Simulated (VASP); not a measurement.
# SrCd (Pm-3m) in VASP: notebook

SrCd is run at these levels: PBEsol; tasks: vibrations by perturbation theory.

Everything below comes from runs of VASP 6.6.1. Logs are shortened: lines on timing, memory, paths and dates and some standing lists are left out, and cuts for length are marked.

**1. The cell of the first run**

The structure is cubic, space group Pm-3m (No. 221). The conventional cell has a = 3.961 Å, b = 3.961 Å, c = 3.961 Å, α = 90.00°, β = 90.00°, γ = 90.00°. Sr (site symmetry m-3m) has 8 Cd at 3.43 Å and 6 Sr at 3.96 Å within 4.5 Å. Cd (site symmetry m-3m) has 8 Sr at 3.43 Å and 6 Cd at 3.96 Å within 4.5 Å.

**2. Vibrations by perturbation theory, PBEsol (31.07 Å³/atom)**

Input file INCAR:

```
SYSTEM = SrCd
ALGO = Normal
EDIFF = 1E-8
ENCUT = 520
GGA = PS
IBRION = 8
ISIF = 2
ISMEAR = -1
LASPH = .TRUE.
LCHARG = .TRUE.
LREAL = .FALSE.
LWAVE = .FALSE.
NBANDS = 18
NELM = 80
NSW = 1
PREC = Accurate
SIGMA = 0.1
```

Input file KPOINTS:

```
k-points
0
G
  10 10 10
  0 0 0
```

Input file POSCAR:

```
SrCd
1.0
    3.9610182400      0.0000000000      0.0000000000
    0.0000000000      3.9610182400      0.0000000000
    0.0000000000      0.0000000000      3.9610182400
Sr Cd
1 1
Direct
    0.5000000000      0.5000000000      0.5000000000
    0.0000000000      0.0000000000      0.0000000000
```

Potentials or basis: VASP PAW PBE potentials, release 64 (Sr_sv, Cd).

Command:

```console
$ cat potpaw_PBE.64/Sr_sv/POTCAR potpaw_PBE.64/Cd/POTCAR > POTCAR
$ mpirun -np 1 vasp_std > vasp.out
```

OUTCAR:

```text
SYSTEM = SrCd
   EDIFF = 1E-8
   ENCUT = 520
   GGA = PS
   IBRION = 8
   ISIF = 2
   ISMEAR = -1
   LASPH = .TRUE.
   LREAL = .FALSE.
   NELM = 80
   NSW = 1
   PREC = Accurate

 ion  position               nearest neighbor table
   1  0.500  0.500  0.500-   2 3.43   2 3.43   2 3.43   2 3.43   2 3.43   2 3.43   2 3.43   2 3.43

   2  0.000  0.000  0.000-   1 3.43   1 3.43   1 3.43   1 3.43   1 3.43   1 3.43   1 3.43   1 3.43

  LATTYP: Found a simple cubic cell.
 ALAT       =     3.9610182400

  Lattice vectors:

 A1 = (   3.9610182400,   0.0000000000,   0.0000000000)
 A2 = (   0.0000000000,   3.9610182400,   0.0000000000)
 A3 = (   0.0000000000,   0.0000000000,   3.9610182400)

Analysis of symmetry for initial positions (statically):
=====================================================================
 Subroutine PRICEL returns:
 Original cell was already a primitive cell.

 Routine SETGRP: Setting up the symmetry group for a
 simple cubic supercell.

 Subroutine GETGRP returns: Found 48 space group operations
 (whereof 48 operations were pure point group operations)
 out of a pool of 48 trial point group operations.

The static configuration has the point symmetry O_h .

Analysis of symmetry for dynamics (positions and initial velocities):
=====================================================================
 Subroutine PRICEL returns:
 Original cell was already a primitive cell.

 Routine SETGRP: Setting up the symmetry group for a
 simple cubic supercell.

 Subroutine GETGRP returns: Found 48 space group operations
 (whereof 48 operations were pure point group operations)
 out of a pool of 48 trial point group operations.

The dynamic configuration has the point symmetry O_h .

 Subroutine INISYM returns: Found 48 space group operations
[... 666 lines left out ...]
  Total        0.2017345      0.2017345      0.2017345     -0.0000000     -0.0000000     -0.0000000
  in kB        5.2008016      5.2008016      5.2008016     -0.0000000     -0.0000000     -0.0000000
  external PRESSURE =       5.2008016 kB  Pullay stress =       0.0000000 kB

 VOLUME and BASIS-vectors are now :
 -----------------------------------------------------------------------------
  energy-cutoff  :      520.00
  volume of cell :       62.15
      direct lattice vectors                 reciprocal lattice vectors
     3.961018240  0.000000000  0.000000000     0.252460337  0.000000000  0.000000000
     0.000000000  3.961018240  0.000000000     0.000000000  0.252460337  0.000000000
     0.000000000  0.000000000  3.961018240     0.000000000  0.000000000  0.252460337

 POSITION                                       TOTAL-FORCE (eV/Angst)
 -----------------------------------------------------------------------------------
      1.98051      1.98051      1.98051         0.000000      0.000000      0.000000
      0.00000      0.00000      0.00000         0.000000      0.000000      0.000000
 -----------------------------------------------------------------------------------
    total drift:                               -0.000000      0.000000     -0.000000

  FREE ENERGIE OF THE ION-ELECTRON SYSTEM (eV)
  ---------------------------------------------------
  free  energy   TOTEN  =        -3.7039014823 eV

  energy  without entropy=       -3.6620751908  energy(sigma->0) =       -3.68298834

[... ionic steps 2 to 3 ...]

--------------------------------------- Ionic step        4  -------------------------------------------

------------------------ aborting loop because EDIFF is reached ----------------------------------------

[... ionic steps 5 to 6 ...]

--------------------------------------- Ionic step        7  -------------------------------------------

 Free energy of the ion-electron system (eV)
  ---------------------------------------------------
  ---------------------------------------------------
  free energy    TOTEN  =        -0.42951075 eV

  energy without entropy =       -0.42951075

------------------------ aborting loop because EDIFF is reached ----------------------------------------

 INTERNAL STRAIN TENSOR  FOR ION    2  DIRECTION 1   (eV/Angst):
 -----------------------------------------------------------------------------
    -0.00476 -0.00000  0.00000
    -0.00000  0.00510  0.00000
     0.00000  0.00000  0.00510

 INTERNAL STRAIN TENSOR FOR ION    2 for displacements in x,y,z  (eV/Angst):
          X           Y           Z          XY          YZ          ZX
  --------------------------------------------------------------------------------
  x     0.00000     0.00000     0.00000     0.00000     0.00000     0.00000
  y     0.00000     0.00000     0.00000     0.00000     0.00000     0.00000
  z     0.00000     0.00000     0.00000     0.00000     0.00000     0.00000

 SECOND DERIVATIVES (NOT SYMMETRIZED)
 ------------------------------------
               1X          1Y          1Z          2X          2Y          2Z
  1X    -2.149160    0.000000   -0.000000    2.149160   -0.000000    0.000000
  1Y     0.000000   -2.149160    0.000000   -0.000000    2.149160   -0.000000
  1Z     0.000000    0.000000   -2.149160   -0.000000   -0.000000    2.149160
  2X     2.157881    0.000000   -0.000000   -2.157881   -0.000000    0.000000
  2Y     0.000000    2.157881    0.000000   -0.000000   -2.157881   -0.000000
  2Z     0.000000    0.000000    2.157881   -0.000000   -0.000000   -2.157881

 Eigenvectors and eigenvalues of the dynamical matrix
 ----------------------------------------------------

   1 f  =    3.268990 THz    20.539669 2PiTHz  109.041763 cm-1    13.519450 meV
             X         Y         Z           dx          dy          dz
      1.980509  1.980509  1.980509    -0.000000   -0.529609    0.529609
      0.000000  0.000000  0.000000     0.000000    0.468524   -0.468524
[... 21 lines left out ...]
   6 f/i=    0.003285 THz     0.020638 2PiTHz    0.109565 cm-1     0.013584 meV
             X         Y         Z           dx          dy          dz
      1.980509  1.980509  1.980509    -0.144573    0.456916   -0.457554
      0.000000  0.000000  0.000000    -0.163422    0.516488   -0.517208

--------------------------------------------------------------------------------------------------------

 ELASTIC MODULI CONTR FROM IONIC RELAXATION (kBar)
 Direction    XX          YY          ZZ          XY          YZ          ZX
 --------------------------------------------------------------------------------
 XX           0.0000      0.0000      0.0000      0.0000      0.0000      0.0000
 YY           0.0000      0.0000      0.0000      0.0000      0.0000      0.0000
 ZZ           0.0000      0.0000      0.0000      0.0000      0.0000      0.0000
 XY           0.0000      0.0000      0.0000      0.0000      0.0000      0.0000
 YZ           0.0000      0.0000      0.0000      0.0000      0.0000      0.0000
 ZX           0.0000      0.0000      0.0000      0.0000      0.0000      0.0000
 --------------------------------------------------------------------------------
```

OSZICAR:

```text
N       E                     dE             d eps       ncg     rms          rms(c)
DAV:   1     0.135431252622E+03    0.13543E+03   -0.11521E+04  2056   0.114E+03
DAV:   2     0.268935540768E+01   -0.13274E+03   -0.12897E+03  2212   0.285E+02
DAV:   3    -0.378520110373E+01   -0.64746E+01   -0.64277E+01  3418   0.546E+01
DAV:   4    -0.388610982707E+01   -0.10091E+00   -0.10076E+00  2420   0.474E+00
[... 50 lines left out ...]
RMM:  11    -0.429510785065E+00    0.40274E-07    0.26366E-08  9970   0.751E-05    0.638E-06
RMM:  12    -0.429510766358E+00    0.18707E-07    0.12156E-08  9769   0.415E-05    0.411E-06
RMM:  13    -0.429510750135E+00    0.16222E-07    0.55205E-09  9751   0.279E-05    0.133E-06
RMM:  14    -0.429510752010E+00   -0.18741E-08    0.10612E-09  8373   0.202E-05    0.224E-06
 Linear response finished
```

stdout:

```text
POSCAR found type information on POSCAR SrCd
 POSCAR found :  2 types and       2 ions
 scaLAPACK will be used
 -----------------------------------------------------------------------------
|                                                                             |
|                                                                             |
|     You enforced a specific xc type in the INCAR file but a different       |
|     I HOPE YOU KNOW WHAT YOU ARE DOING!                                     |
|                                                                             |
 -----------------------------------------------------------------------------

 LDA part: xc-table for (Slater+PW92), standard interpolation
 POSCAR, INCAR and KPOINTS ok, starting setup
 FFT: planning ... GRIDC
 FFT: planning ... GRID_SOFT
 FFT: planning ... GRID
 WAVECAR not read
 entering main loop
 Linear response reoptimize wavefunctions to high precision
 Linear response DOF=           2
 Linear response progress:
 first order change of Fermi-energy  -0.92722E-05
 force on displaced ion       1 direction 1 :  -2.149  -0.000  -0.000
 Linear response progress:
 first order change of Fermi-energy  -0.14556E-03
 force on displaced ion       2 direction 1 :  -2.158  -0.000   0.000
 Linear response finished
```

It took 4.1 min on 1 thread of AMD EPYC 9R45 (Zen 5), shared host; peak memory 0.43 GiB.

Results:

| Item | Value |
| --- | --- |
| Highest phonon frequency at Γ | 109 cm⁻¹ |

Phonon frequencies in cm⁻¹ (negative: imaginary):
```tsv
q point	frequencies
(0.000, 0.000, 0.000)	0 0 0 109 109 109
```

Caveat: the PAW data sets were made with another functional, which shifts forces and pressure a little.

**3. Vibrations by perturbation theory, PBEsol**

This run uses another cell than the first one, of 31.55 Å³/atom.

Input file INCAR:

```
SYSTEM = SrCd
PREC = Accurate
ENCUT = 520
EDIFF = 1E-8
ISMEAR = -1
SIGMA = 0.1
LREAL = .False.
LASPH = .True.
NELM = 100
ALGO = Normal
ISIF = 2
LWAVE = .False.
LCHARG = .True.
GGA = PS
IBRION = 8
NSW = 1
```

Input file KPOINTS:

```
Automatic mesh
0
Gamma
  10 10 10
  0 0 0
```

Input file POSCAR:

```
SrCd
1.0
    3.9810237220      0.0000000000      0.0000000000
    0.0000000000      3.9810237220      0.0000000000
    0.0000000000      0.0000000000      3.9810237220
Sr Cd
1 1
Direct
    0.5000000000      0.5000000000      0.5000000000
    0.0000000000      0.0000000000      0.0000000000
```

Potentials or basis: VASP PAW PBE potentials, release 64 (Sr_sv, Cd).

Command:

```console
$ cat potpaw_PBE.64/Sr_sv/POTCAR potpaw_PBE.64/Cd/POTCAR > POTCAR
$ mpirun -np 1 vasp_std > vasp.out
```

OUTCAR:

```text
SYSTEM = SrCd
   PREC = Accurate
   ENCUT = 520
   EDIFF = 1E-8
   ISMEAR = -1
   LREAL = .False.
   LASPH = .True.
   NELM = 100
   ISIF = 2
   GGA = PS
   IBRION = 8
   NSW = 1

 ion  position               nearest neighbor table
   1  0.500  0.500  0.500-   2 3.45   2 3.45   2 3.45   2 3.45   2 3.45   2 3.45   2 3.45   2 3.45

   2  0.000  0.000  0.000-   1 3.45   1 3.45   1 3.45   1 3.45   1 3.45   1 3.45   1 3.45   1 3.45

  LATTYP: Found a simple cubic cell.
 ALAT       =     3.9810237220

  Lattice vectors:

 A1 = (   3.9810237220,   0.0000000000,   0.0000000000)
 A2 = (   0.0000000000,   3.9810237220,   0.0000000000)
 A3 = (   0.0000000000,   0.0000000000,   3.9810237220)

Analysis of symmetry for initial positions (statically):
=====================================================================
 Subroutine PRICEL returns:
 Original cell was already a primitive cell.

 Routine SETGRP: Setting up the symmetry group for a
 simple cubic supercell.

 Subroutine GETGRP returns: Found 48 space group operations
 (whereof 48 operations were pure point group operations)
 out of a pool of 48 trial point group operations.

The static configuration has the point symmetry O_h .

Analysis of symmetry for dynamics (positions and initial velocities):
=====================================================================
 Subroutine PRICEL returns:
 Original cell was already a primitive cell.

 Routine SETGRP: Setting up the symmetry group for a
 simple cubic supercell.

 Subroutine GETGRP returns: Found 48 space group operations
 (whereof 48 operations were pure point group operations)
 out of a pool of 48 trial point group operations.

The dynamic configuration has the point symmetry O_h .

 Subroutine INISYM returns: Found 48 space group operations
 (whereof 48 operations are pure point group operations),
 and found     1 'primitive' translations

----------------------------------------------------------------------------------------

                                     Primitive cell

  volume of cell :      63.0935

  direct lattice vectors                    reciprocal lattice vectors
     3.981023722  0.000000000  0.000000000     0.251191671  0.000000000  0.000000000
     0.000000000  3.981023722  0.000000000     0.000000000  0.251191671  0.000000000
     0.000000000  0.000000000  3.981023722     0.000000000  0.000000000  0.251191671

  length of vectors
     3.981023722  3.981023722  3.981023722     0.251191671  0.251191671  0.251191671

  position of ions in fractional coordinates (direct lattice)
     0.500000000  0.500000000  0.500000000
     0.000000000  0.000000000  0.000000000

  ion indices of the primitive-cell ions
   primitive index   ion index
                 1           1
                 2           2

[... 140 lines left out ...]
     11       3.5615      0.00000
     12       3.5615      0.00000
     13       6.3043      0.00000
     14       6.3043      0.00000
[... 401 lines left out ...]
      2     -15.5295      2.00000
      3     -15.3805      2.00000
      4     -15.3787      2.00000
      5      -6.3593      2.00000
      6      -6.2822      2.00000
      7      -6.2720      2.00000
      8      -6.2706      2.00000
      9      -6.2462      2.00000
     10      -2.4327      2.00000
     11       1.7159      1.98638
     12       3.6646      0.00000
     13       4.6017      0.00000
     14       4.7972      0.00000
     15       6.8122      0.00000

 [... further k-points ...]

------------------------ aborting loop because EDIFF is reached ----------------------------------------

  FORCE on cell =-STRESS in cart. coord.  units (eV):
  Direction    XX          YY          ZZ          XY          YZ          ZX
  --------------------------------------------------------------------------------------
  -------------------------------------------------------------------------------------
  Total        0.0305911      0.0305911      0.0305911     -0.0000000      0.0000000      0.0000000
  in kB        0.7768224      0.7768224      0.7768224     -0.0000000      0.0000000      0.0000000
  external PRESSURE =       0.7768224 kB  Pullay stress =       0.0000000 kB

 VOLUME and BASIS-vectors are now :
 -----------------------------------------------------------------------------
  energy-cutoff  :      520.00
  volume of cell :       63.09
      direct lattice vectors                 reciprocal lattice vectors
     3.981023722  0.000000000  0.000000000     0.251191671  0.000000000  0.000000000
     0.000000000  3.981023722  0.000000000     0.000000000  0.251191671  0.000000000
     0.000000000  0.000000000  3.981023722     0.000000000  0.000000000  0.251191671

 POSITION                                       TOTAL-FORCE (eV/Angst)
 -----------------------------------------------------------------------------------
      1.99051      1.99051      1.99051         0.000000      0.000000      0.000000
      0.00000      0.00000      0.00000         0.000000      0.000000      0.000000
 -----------------------------------------------------------------------------------
    total drift:                                0.000000      0.000000     -0.000000

  FREE ENERGIE OF THE ION-ELECTRON SYSTEM (eV)
  ---------------------------------------------------
  free  energy   TOTEN  =        -3.7056884229 eV

  energy  without entropy=       -3.6634134486  energy(sigma->0) =       -3.68455094

[... ionic steps 2 to 3 ...]

--------------------------------------- Ionic step        4  -------------------------------------------

------------------------ aborting loop because EDIFF is reached ----------------------------------------

[... ionic steps 5 to 6 ...]

--------------------------------------- Ionic step        7  -------------------------------------------

 Free energy of the ion-electron system (eV)
  ---------------------------------------------------
  ---------------------------------------------------
  free energy    TOTEN  =        -0.42968328 eV

  energy without entropy =       -0.42968328

------------------------ aborting loop because EDIFF is reached ----------------------------------------

 INTERNAL STRAIN TENSOR  FOR ION    2  DIRECTION 1   (eV/Angst):
 -----------------------------------------------------------------------------
    -0.00532  0.00000 -0.00000
    -0.00000  0.00529  0.00000
     0.00000  0.00000  0.00529

 INTERNAL STRAIN TENSOR FOR ION    2 for displacements in x,y,z  (eV/Angst):
          X           Y           Z          XY          YZ          ZX
  --------------------------------------------------------------------------------
  x     0.00000     0.00000     0.00000     0.00000     0.00000     0.00000
  y     0.00000     0.00000     0.00000     0.00000     0.00000     0.00000
  z     0.00000     0.00000     0.00000     0.00000     0.00000     0.00000

 SECOND DERIVATIVES (NOT SYMMETRIZED)
 ------------------------------------
               1X          1Y          1Z          2X          2Y          2Z
  1X    -2.038017    0.000000   -0.000000    2.038017   -0.000000    0.000000
  1Y     0.000000   -2.038017   -0.000000   -0.000000    2.038017    0.000000
  1Z    -0.000000   -0.000000   -2.038017    0.000000    0.000000    2.038017
  2X     2.041988   -0.000000    0.000000   -2.041988    0.000000    0.000000
  2Y    -0.000000    2.041988    0.000000    0.000000   -2.041988   -0.000000
  2Z    -0.000000   -0.000000    2.041988    0.000000    0.000000   -2.041988

 Eigenvectors and eigenvalues of the dynamical matrix
 ----------------------------------------------------

   1 f  =    3.181871 THz    19.992283 2PiTHz  106.135779 cm-1    13.159154 meV
             X         Y         Z           dx          dy          dz
      1.990512  1.990512  1.990512    -0.000000   -0.749325   -0.000000
      0.000000  0.000000  0.000000     0.000000    0.662202    0.000000
[... 21 lines left out ...]
   6 f/i=    0.001537 THz     0.009656 2PiTHz    0.051260 cm-1     0.006355 meV
             X         Y         Z           dx          dy          dz
      1.990512  1.990512  1.990512     0.514307   -0.414127   -0.049986
      0.000000  0.000000  0.000000     0.581973   -0.468612   -0.056562

--------------------------------------------------------------------------------------------------------

 ELASTIC MODULI CONTR FROM IONIC RELAXATION (kBar)
 Direction    XX          YY          ZZ          XY          YZ          ZX
 --------------------------------------------------------------------------------
 XX           0.0000      0.0000      0.0000      0.0000      0.0000      0.0000
 YY           0.0000      0.0000      0.0000      0.0000      0.0000      0.0000
 ZZ           0.0000      0.0000      0.0000      0.0000      0.0000      0.0000
 XY           0.0000      0.0000      0.0000      0.0000      0.0000      0.0000
 YZ           0.0000      0.0000      0.0000      0.0000      0.0000      0.0000
 ZX           0.0000      0.0000      0.0000      0.0000      0.0000      0.0000
 --------------------------------------------------------------------------------
```

OSZICAR:

```text
N       E                     dE             d eps       ncg     rms          rms(c)
DAV:   1     0.137489005578E+03    0.13749E+03   -0.11560E+04  1696   0.136E+03
DAV:   2     0.306997015205E+01   -0.13442E+03   -0.13180E+03  1841   0.325E+02
DAV:   3    -0.374478291253E+01   -0.68148E+01   -0.67954E+01  2951   0.660E+01
DAV:   4    -0.387983973116E+01   -0.13506E+00   -0.13496E+00  1956   0.601E+00
[... 57 lines left out ...]
RMM:  11    -0.429683278225E+00   -0.24276E-07    0.58821E-09  8384   0.128E-04    0.256E-05
RMM:  12    -0.429683296874E+00   -0.18648E-07    0.15164E-08  8278   0.720E-05    0.194E-05
RMM:  13    -0.429683283238E+00    0.13635E-07    0.10977E-09  7668   0.478E-05    0.382E-06
RMM:  14    -0.429683275328E+00    0.79102E-08    0.89875E-09  7639   0.328E-05    0.157E-06
 Linear response finished
```

Run time: 3.9 min. Hardware: 1 thread of AMD EPYC 9R45 (Zen 5), shared host; peak memory 0.41 GiB.

What came out:

```yaml
Highest_phonon_frequency_at_Γ: 106 cm⁻¹
```

Phonon frequencies in cm⁻¹ (negative: imaginary):
```tsv
q point	frequencies
(0.000, 0.000, 0.000)	0 0 0 106 106 106
```

Caveat: the PAW data sets were made with another functional, which shifts forces and pressure a little.

[end of part 1 of 2]
